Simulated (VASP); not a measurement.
A run of VASP 6.6.1 is set up as follows.

The input POSCAR:

```
LaTe
1.0
    0.0000000000      3.2180000000      3.2180000000
    3.2180000000      0.0000000000      3.2180000000
    3.2180000000      3.2180000000      0.0000000000
La Te
1 1
Direct
    0.0000000000      0.0000000000      0.0000000000
    0.5000000000      0.5000000000      0.5000000000
```

Contents of INCAR.step1:

```
SYSTEM = LaTe
ALGO = Normal ; EDIFF = 1E-5
ENCUT = 520 ; GGA = PE
GGA_COMPAT = .False. ; ISIF = 2
ISMEAR = -1 ; LASPH = .True.
LCHARG = .False. ; LMAXMIX = 6
LORBIT = 11 ; LREAL = .False.
LSORBIT = .True. ; LWAVE = .True.
MAGMOM = 0 0 0 0 0 0 ; NELM = 100
PREC = Accurate ; SIGMA = 0.05
```

The input INCAR.step2:

```
SYSTEM = LaTe
ALGO = Normal ; EDIFF = 1E-7
ENCUT = 520 ; GGA = PE
GGA_COMPAT = .False. ; HFSCREEN = 0.2
ISIF = 2 ; ISMEAR = -1
ISTART = 1 ; LASPH = .True.
LCHARG = .False. ; LHFCALC = .True.
LMAXMIX = 6 ; LORBIT = 11
LREAL = .False. ; LSORBIT = .True.
LWAVE = .False. ; MAGMOM = 0 0 0 0 0 0
NELM = 100 ; PREC = Accurate
PRECFOCK = Fast ; SIGMA = 0.05
```

File KPOINTS:

```
k-points
0
Gamma
  3 3 3
  0 0 0
```

Potentials or basis: VASP PAW PBE potentials, release 64 (La, Te).

The run is started by

```console
$ cat potpaw_PBE.64/La/POTCAR potpaw_PBE.64/Te/POTCAR > POTCAR
$ cp INCAR.step1 INCAR
$ mpirun -np 1 vasp_ncl > vasp.out
$ cp INCAR.step2 INCAR
$ mpirun -np 1 vasp_ncl > vasp.out
```

Estimate the pressure.

0.7 GPa.

Caveat: the k mesh is coarse (spacing up to 0.56 Å⁻¹), so the values aren't converged, least of all with exact exchange; the PAW data sets were made with another functional, which shifts forces and pressure a little.

Time and hardware: the HSE06 single point with spin-orbit coupling behind this (2 atoms in its input) took 28 min on one MPI rank of AMD EPYC 7R43 (Zen 3). The host was shared with other jobs.
